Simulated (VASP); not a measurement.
# MoPdRu2 (P-6m2) in VASP: single point with r2SCAN

Aim: the single point of MoPdRu2 with r2SCAN.

Program: VASP 6.6.1. These are calculated values, not measurements. Logs are shortened: lines on timing, memory, paths and dates and some standing lists are left out, and cuts for length are marked.

## (1) The cell of the first run

The structure is hexagonal, space group P-6m2 (No. 187). Conventional cell: a = 2.905 Å, b = 2.905 Å, c = 9.317 Å, α = 90.00°, β = 90.00°, γ = 120.00°. Mo (site symmetry -6m2) has 6 Ru at 2.81 Å and 6 Mo at 2.91 Å within 3.7 Å. Ru (site symmetry 3m) has 3 Mo at 2.81 Å and 6 Ru at 2.91 Å and 3 Pd at 2.93 Å within 3.7 Å. Within 3.8 Å of Pd (site symmetry -6m2) lie 6 Pd at 2.91 Å and 6 Ru at 2.93 Å.

## (2) Single point, r2SCAN (strained)

The input, POSCAR:

```
MoPdRu2
1.0
    2.9051450160      0.0000000000      0.0000000000
   -1.4525725079      2.5159293854      0.0000000000
    0.0000000000      0.0000000000      9.3170674034
Mo Ru Pd
1 2 1
Direct
    0.0000000000      0.0000000000      0.0000000000
    0.6666666700      0.3333333300      0.2421510000
    0.6666666700      0.3333333300      0.7578490000
    0.0000000000      0.0000000000      0.5000000000
```

The input, INCAR.step1:

```
SYSTEM = MoPdRu2
  PREC = Accurate
  ENCUT = 550
  ISMEAR = 0
  SIGMA = 0.1
  LREAL = .FALSE.
  LASPH = .TRUE.
  NELM = 120
  NBANDS = 34
  GGA = PE
  ALGO = Normal
  EDIFF = 1E-5
  LWAVE = .TRUE.
  LCHARG = .FALSE.
  GGA_COMPAT = .FALSE.
```

The input, INCAR.step2:

```
SYSTEM = MoPdRu2
  PREC = Accurate
  ENCUT = 550
  EDIFF = 1E-6
  ISMEAR = 0
  SIGMA = 0.1
  LREAL = .FALSE.
  LASPH = .TRUE.
  NELM = 120
  ALGO = Normal
  ISIF = 2
  LWAVE = .FALSE.
  LCHARG = .FALSE.
  METAGGA = R2SCAN
  LMIXTAU = .TRUE.
  NBANDS = 34
  ISTART = 1
  GGA_COMPAT = .FALSE.
```

The input, KPOINTS:

```
Automatic mesh
0
G
  18 18 6
  0 0 0
```

Potentials or basis: VASP PAW PBE potentials, release 64 (Mo_sv, Ru_pv, Pd).

Run with:

```console
> cat potpaw_PBE.64/Mo_sv/POTCAR potpaw_PBE.64/Ru_pv/POTCAR potpaw_PBE.64/Pd/POTCAR > POTCAR
> cp INCAR.step1 INCAR
> mpirun -np 1 vasp_std > vasp.out
> cp INCAR.step2 INCAR
> mpirun -np 1 vasp_std > vasp.out
```

OUTCAR:

```text
SYSTEM = MoPdRu2
   PREC = Accurate
   ENCUT = 550
   EDIFF = 1E-6
   ISMEAR = 0
   LREAL = .FALSE.
   LASPH = .TRUE.
   NELM = 120
   ISIF = 2
   METAGGA = R2SCAN
   ISTART = 1

 ion  position               nearest neighbor table
   1  0.000  0.000  0.000-   2 2.81   3 2.81   2 2.81   3 2.81   2 2.81   3 2.81
   2  0.667  0.333  0.242-   1 2.81   1 2.81   1 2.81   4 2.93   4 2.93   4 2.93
   3  0.667  0.333  0.758-   1 2.81   1 2.81   1 2.81   4 2.93   4 2.93   4 2.93
   4  0.000  0.000  0.500-   2 2.93   3 2.93   2 2.93   3 2.93   2 2.93   3 2.93

  LATTYP: Found a hexagonal cell.
 ALAT       =     2.9051450160
 C/A-ratio  =     3.2070920219

  Lattice vectors:

 A1 = (   2.9051450160,   0.0000000000,   0.0000000000)
 A2 = (  -1.4525725079,   2.5159293854,   0.0000000000)
 A3 = (   0.0000000000,   0.0000000000,   9.3170674034)

Analysis of symmetry for initial positions (statically):
=====================================================================
 Subroutine PRICEL returns:
 Original cell was already a primitive cell.

 Routine SETGRP: Setting up the symmetry group for a
 hexagonal supercell.

 Subroutine GETGRP returns: Found 12 space group operations
 (whereof 12 operations were pure point group operations)
 out of a pool of 24 trial point group operations.

The static configuration has the point symmetry D_3h.

Analysis of symmetry for dynamics (positions and initial velocities):
=====================================================================
 Subroutine PRICEL returns:
 Original cell was already a primitive cell.

 Routine SETGRP: Setting up the symmetry group for a
 hexagonal supercell.

 Subroutine GETGRP returns: Found 12 space group operations
 (whereof 12 operations were pure point group operations)
 out of a pool of 24 trial point group operations.

The dynamic configuration has the point symmetry D_3h.

 Subroutine INISYM returns: Found 12 space group operations
 (whereof 12 operations are pure point group operations),
 and found     1 'primitive' translations

----------------------------------------------------------------------------------------

                                     Primitive cell

  volume of cell :      68.0997

  direct lattice vectors                    reciprocal lattice vectors
     2.905145016  0.000000000  0.000000000     0.344216896  0.198733718  0.000000000
    -1.452572508  2.515929385  0.000000000     0.000000000  0.397467435  0.000000000
     0.000000000  0.000000000  9.317067403     0.000000000  0.000000000  0.107329909

  length of vectors
     2.905145016  2.905145016  9.317067403     0.397467435  0.397467435  0.107329909

  position of ions in fractional coordinates (direct lattice)
     0.000000000  0.000000000  0.000000000
     0.666666670  0.333333330  0.242151000
     0.666666670  0.333333330  0.757849000
     0.000000000  0.000000000  0.500000000

  ion indices of the primitive-cell ions
   primitive index   ion index
                 1           1
                 2           2
                 3           3
                 4           4

----------------------------------------------------------------------------------------

 KPOINTS: Automatic mesh

Automatic generation of k-mesh.
 Grid dimensions read from file:
 generate k-points for:   18   18    6

 Generating k-lattice:

  Cartesian coordinates                     Fractional coordinates (reciprocal lattice)
     0.019123161  0.011040762  0.000000000     0.055555556 -0.000000000  0.000000000
     0.000000000  0.022081524  0.000000000     0.000000000  0.055555556  0.000000000
     0.000000000  0.000000000  0.017888318     0.000000000  0.000000000  0.166666667

  Length of vectors
     0.022081524  0.022081524  0.017888318

  Shift w.r.t. Gamma in fractional coordinates (k-lattice)
     0.000000000  0.000000000  0.000000000

 Subroutine IBZKPT returns following result:
 ===========================================

 Found    148 irreducible k-points:

 Following reciprocal coordinates:
            Coordinates               Weight
  0.000000  0.000000  0.000000      1.000000
  0.055556  0.000000  0.000000      6.000000
  0.111111  0.000000  0.000000      6.000000
  0.166667  0.000000  0.000000      6.000000
  0.222222  0.000000  0.000000      6.000000
  0.277778  0.000000  0.000000      6.000000
[... 16 lines left out ...]
  0.333333  0.111111  0.000000     12.000000
  0.388889  0.111111  0.000000     12.000000
 [... further k-points ...]
   k-points           NKPTS =    148   k-points in BZ     NKDIM =    148   number of bands    NBANDS=     34
   number of dos      NEDOS =    301   number of ions     NIONS =      4
   total plane-waves  NPLWV =  41472
   dimension x,y,z NGX =    24 NGY =   24 NGZ =   72
   dimension x,y,z NGXF=    48 NGYF=   48 NGZF=  144
   ions per type =               1   2   1
   NGX,Y,Z   is equivalent  to a cutoff of  13.73, 13.73, 12.85 a.u.
   NGXF,Y,Z  is equivalent  to a cutoff of  27.47, 27.47, 25.69 a.u.
 SYSTEM =  MoPdRu2
   PREC   = accura    normal or accurate (medium, high low for compatibility)
   ISTART =      1    job   : 0-new  1-cont  2-samecut
   ICHARG =      0    charge: 1-file 2-atom 10-const
   ISPIN  =      1    spin polarized calculation?
   LNONCOLLINEAR =      F non collinear calculations
   LSORBIT =      F    spin-orbit coupling
   LASPH  =      T    aspherical Exc in radial PAW
   ENCUT  =  550.0 eV  40.42 Ry    6.36 a.u.   5.56  5.56 17.82*2*pi/ulx,y,z
   NELM   =    120;   NELMIN=  2; NELMDL=  0     # of ELM steps
   EDIFF  = 0.1E-05   stopping-criterion for ELM
   LREAL  =      F    real-space projection
   EDIFFG = 0.1E-04   stopping-criterion for IOM
   NSW    =      0    number of steps for IOM
   IBRION =     -1    ionic relax: 0-MD 1-quasi-New 2-CG
   NFREE  =      0    steps in history (QN), initial steepest desc. (CG)
   ISIF   =      2    stress and relaxation
   ISYM   =      2    0-nonsym 1-usesym 2-fastsym
   POTIM  = 0.5000    time-step for ionic-motion
   TEBEG  =    0.0;   TEEND  =   0.0 temperature during run
   PSTRESS=    0.0 pullay stress
   NELECT =      52.0000    total number of electrons
   NUPDOWN=      -1.0000    fix difference up-down
   EMIN   =  10.00;   EMAX   =-10.00  energy-range for DOS
   EFERMI =   0.00;   METHOD = LEGACY
   ISMEAR =     0;   SIGMA  =   0.10  broadening in eV -4-tet -1-fermi 0-gaus
   EFERMI_NEDOS =   21; number of points for ismear=-14 and -15
   IALGO  =     38    algorithm
   IMIX   =      4    mixing-type and parameters
     AMIX     =   0.40;   BMIX     =  1.00
     AMIX_MAG =   1.60;   BMIX_MAG =  1.00
  volume/ion in A,a.u.               =      17.02       114.89
  Fermi-wavevector in a.u.,A,eV,Ry     =   1.496330  2.827654 30.463500  2.239004
  Thomas-Fermi vector in A             =   2.608361
   LORBIT       =      0    0 simple, 1 ext, 2 COOP (PROOUT), +10 PAW based schemes
   METAGGA = R2SCAN    functional components
   LHFCALC =     F    Hartree Fock is set to
   AEXX    =    0.0000 exact exchange contribution
   IVDW    =     0    specifies the selected vdW correction
   LEPSILON=     F    determine dielectric tensor
   LRPA    =     F    only Hartree local field effects (RPA)
 non-spin polarized calculation
 Gauss-broadening in eV      SIGMA  =   0.10
  energy-cutoff  :      550.00
  volume of cell :       68.10
 maximum number of plane-waves:      2034
 NGX is ok and might be reduce to    24
   NGX = 11   NGY = 11   NGZ = 35

 number of electron      52.0000002 magnetization

 Free energy of the ion-electron system (eV)
  ---------------------------------------------------
  ext. energy  EPLUGINS =         0.00000000
  ---------------------------------------------------
  free energy    TOTEN  =       -98.37489922 eV

  energy without entropy =      -98.34195178  energy(sigma->0) =      -98.35842550

 E-fermi :   9.0523     XC(G=0): -13.6941

 val. band max:        9.0518172956   @ k =   0.2222   0.0556   0.0000
 cond. band min:       9.0587586414   @ k =   0.4444   0.1111   0.3333
 fundamental gap:      0.0069413458
 Fermi energy:         9.0522774737

 k-point     1 :       0.0000    0.0000    0.0000
  band No.  band energies     occupation
      1     -53.7645      2.00000
      2     -34.6016      2.00000
      3     -34.5903      2.00000
      4     -34.4608      2.00000
      5     -34.4608      2.00000
      6     -34.4606      2.00000
[... 26 lines left out ...]
     33      11.6613      0.00000
     34      11.6613      0.00000

 k-point     2 :       0.0556    0.0000    0.0000
  band No.  band energies     occupation
      1     -53.7610      2.00000
      2     -34.5997      2.00000
      3     -34.5889      2.00000
      4     -34.4726      2.00000
      5     -34.4725      2.00000
      6     -34.4636      2.00000
[... 26 lines left out ...]
     33      11.6649      0.00000
     34      12.1064      0.00000

 k-point     3 :       0.1111    0.0000    0.0000
  band No.  band energies     occupation
      1     -53.7508      2.00000
      2     -34.5944      2.00000
      3     -34.5846      2.00000
      4     -34.5068      2.00000
      5     -34.5067      2.00000
      6     -34.4718      2.00000
[... 26 lines left out ...]
     33      11.6732      0.00000
     34      13.0049      0.00000
[... 704 lines left out ...]
 k-point    23 :       0.3333    0.1111    0.0000
  band No.  band energies     occupation
      1     -53.6557      2.00000
      2     -34.7955      2.00000
      3     -34.7928      2.00000
      4     -34.5696      2.00000
      5     -34.5694      2.00000
      6     -34.5455      2.00000
[... 26 lines left out ...]
     33      13.1153      0.00000
     34      16.9210      0.00000

 k-point    24 :       0.3889    0.1111    0.0000
  band No.  band energies     occupation
      1     -53.6460      2.00000
      2     -34.8239      2.00000
      3     -34.8211      2.00000
      4     -34.5798      2.00000
      5     -34.5796      2.00000
      6     -34.5416      2.00000
[... 26 lines left out ...]
     33      13.7056      0.00000
     34      15.5758      0.00000

 [... further k-points ...]

------------------------ aborting loop because EDIFF is reached ----------------------------------------

  FORCE on cell =-STRESS in cart. coord.  units (eV):
  Direction    XX          YY          ZZ          XY          YZ          ZX
  --------------------------------------------------------------------------------------
  -------------------------------------------------------------------------------------
  Total      -12.3505987    -12.3505987    -13.4033858     -0.0000000      0.0000000      0.0000000
  in kB     -290.5715510   -290.5715510   -315.3403905     -0.0000000      0.0000000      0.0000000
  external PRESSURE =    -298.8278308 kB  Pullay stress =       0.0000000 kB

 VOLUME and BASIS-vectors are now :
 -----------------------------------------------------------------------------
  energy-cutoff  :      550.00
  volume of cell :       68.10
      direct lattice vectors                 reciprocal lattice vectors
     2.905145016  0.000000000  0.000000000     0.344216896  0.198733718  0.000000000
    -1.452572508  2.515929385  0.000000000     0.000000000  0.397467435  0.000000000
     0.000000000  0.000000000  9.317067403     0.000000000  0.000000000  0.107329909

 POSITION                                       TOTAL-FORCE (eV/Angst)
 -----------------------------------------------------------------------------------
      0.00000      0.00000      0.00000        -0.000000      0.000000      0.000000
      1.45257      0.83864      2.25614         0.000000      0.000000     -0.797765
      1.45257      0.83864      7.06093         0.000000     -0.000000      0.797765
      0.00000      0.00000      4.65853        -0.000000      0.000000      0.000000
 -----------------------------------------------------------------------------------
    total drift:                               -0.000029      0.000017      0.000000

  FREE ENERGIE OF THE ION-ELECTRON SYSTEM (eV)
  ---------------------------------------------------
  free  energy   TOTEN  =       -98.3748992197 eV

  energy  without entropy=      -98.3419517771  energy(sigma->0) =      -98.35842550
```

Run time: 30 min. Hardware: 1 thread of Intel Xeon 8259CL, shared host; peak memory 0.48 GiB.

Results:

* Free energy: -98.3749 eV
* Pressure: -29.9 GPa
* Largest force: 0.798 eV/Å
* Band gap on the k mesh: zero (bands 26 and 27 overlap by 2.27 eV)

Forces on the atoms (eV/Å):
```
Mo   0.000  0.000  0.000
Ru   0.000  0.000 -0.798
Ru   0.000  0.000  0.798
Pd   0.000  0.000  0.000
```

Stress tensor (GPa, compression positive):
```
-29.06   0.00   0.00
  0.00 -29.06   0.00
  0.00   0.00 -31.53
```

Levels at points of the mesh, in eV from the Fermi level:
```tsv
k point	band 23	band 24	band 25	band 26	band 27	band 28	band 29	band 30
(0.00, 0.00, 0.00)	-1.20	-1.20	-0.94	-0.85	-0.85	0.14	0.14	0.95
(0.50, 0.00, 0.00)	-0.53	-0.25	0.73	0.77	1.45	1.46	2.48	2.80
(0.00, 0.00, 0.50)	-1.04	-1.04	-0.82	-0.82	-0.28	-0.05	-0.03	-0.03
(0.50, 0.00, 0.50)	-0.30	0.06	0.85	1.02	1.43	1.46	2.13	2.34
```

Caveat: the cell differs from its parent crystal (strained); the cell stands under tension; the PAW data sets were made with another functional, which shifts forces and pressure a little.
